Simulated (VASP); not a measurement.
# Pd: two structures compared in the RPA: bcc and fcc

Pd, Im-3m (no. 229), 1 atom in the cell. PBE, RPA total energies; PAW potentials Pd_GW (PBE set).

## Input

INCAR.step1:
```
SYSTEM = Pd
ISMEAR = 0 ; SIGMA = 0.1
EDIFF = 1E-7 ; PREC = Accurate
LASPH = .True. ; LREAL = .False.
LCHARG = .False. ; ENCUT = 337
GGA = PE ; IBRION = 2
NSW = 40 ; ISIF = 3
EDIFFG = -0.003 ; LWAVE = .False.
```

INCAR.step3:
```
SYSTEM = Pd
ISMEAR = 0 ; SIGMA = 0.1
EDIFF = 1E-8 ; PREC = Accurate
LASPH = .True. ; LREAL = .False.
LCHARG = .False. ; ENCUT = 250
GGA = PE ; LWAVE = .True.
ALGO = Normal ; KPAR = 4
```

INCAR.step4, as INCAR.step3 but for:
```
- LWAVE = .True.
- ALGO = Normal
+ ALGO = Eigenval
+ NELM = 1
+ LWAVE = .False.
+ PRECFOCK = Fast
+ LHFCALC = .True.
+ AEXX = 1.0
+ ALDAC = 0.0
+ AGGAC = 0.0
```

INCAR.step5:
```
SYSTEM = Pd
ISMEAR = 0 ; SIGMA = 0.1
EDIFF = 1E-8 ; PREC = Accurate
LASPH = .True. ; LREAL = .False.
LCHARG = .False. ; ENCUT = 250
GGA = PE ; ALGO = ACFDT
NOMEGA = 16 ; LWAVE = .False.
PRECFOCK = Fast ; ESF_SPLINES = .True.
```

KPOINTS.step1:
```
k-points
0
Gamma
  15 15 15
```

KPOINTS.step2:
```
k-points
0
Gamma
  14 14 14
```

KPOINTS.step3:
```
k-points
0
Gamma
  11 11 11
```

KPOINTS.step6:
```
k-points
0
Gamma
  10 10 10
```

POSCAR.step1:
```
Pd
1.0
   -1.5722810000      1.5722810000      1.5722810000
    1.5722810000     -1.5722810000      1.5722810000
    1.5722810000      1.5722810000     -1.5722810000
Pd
1
Direct
    0.0000000000      0.0000000000      0.0000000000
```

POSCAR.step2:
```
Pd
1.0
    0.0000000000      1.9809499282      1.9809499282
    1.9809499282      0.0000000000      1.9809499282
    1.9809499282      1.9809499282      0.0000000000
Pd
1
Direct
    0.0000000000      0.0000000000      0.0000000000
```

Commands (each step's output is kept before the next begins):
```
cat potpaw_PBE.64/Pd_GW/POTCAR > POTCAR
cp INCAR.step1 INCAR
cp KPOINTS.step1 KPOINTS
cp POSCAR.step1 POSCAR
mpirun -np 4 vasp_std > vasp.out
cp CONTCAR CONTCAR.first
rm WAVECAR CHG
cp KPOINTS.step2 KPOINTS
cp POSCAR.step2 POSCAR
mpirun -np 4 vasp_std > vasp.out
cp CONTCAR CONTCAR.second
rm WAVECAR CHG
cp CONTCAR.first POSCAR
cp INCAR.step3 INCAR
cp KPOINTS.step3 KPOINTS
mpirun -np 4 vasp_std > vasp.out
cp CONTCAR.first POSCAR
cp INCAR.step4 INCAR
mpirun -np 4 vasp_std > vasp.out
rm WAVECAR CHG
cp CONTCAR.first POSCAR
cp INCAR.step5 INCAR
mpirun -np 4 vasp_std > vasp.out
rm WAVECAR CHG
cp CONTCAR.second POSCAR
cp INCAR.step3 INCAR
cp KPOINTS.step6 KPOINTS
mpirun -np 4 vasp_std > vasp.out
cp CONTCAR.second POSCAR
cp INCAR.step4 INCAR
mpirun -np 4 vasp_std > vasp.out
rm WAVECAR CHG
cp CONTCAR.second POSCAR
cp INCAR.step5 INCAR
mpirun -np 4 vasp_std > vasp.out
```

## Result

- RPA energy difference (meV/atom): -79.4

Energy of fcc less bcc, each relaxed in PBE:

| Method | meV/atom |
|---|---|
| PBE | -64.8 |
| Exact exchange, no correlation | 74.7 |
| RPA | -79.4 |

Limits: The mesh is coarse for a metal, so differences of ten or twenty meV/atom between the methods mean little.

VASP 6.6.1 took 2121 s on 4 cores (Intel Xeon Platinum 8259CL @ 2.50GHz (Skylake/Cascade Lake)), a shared host.
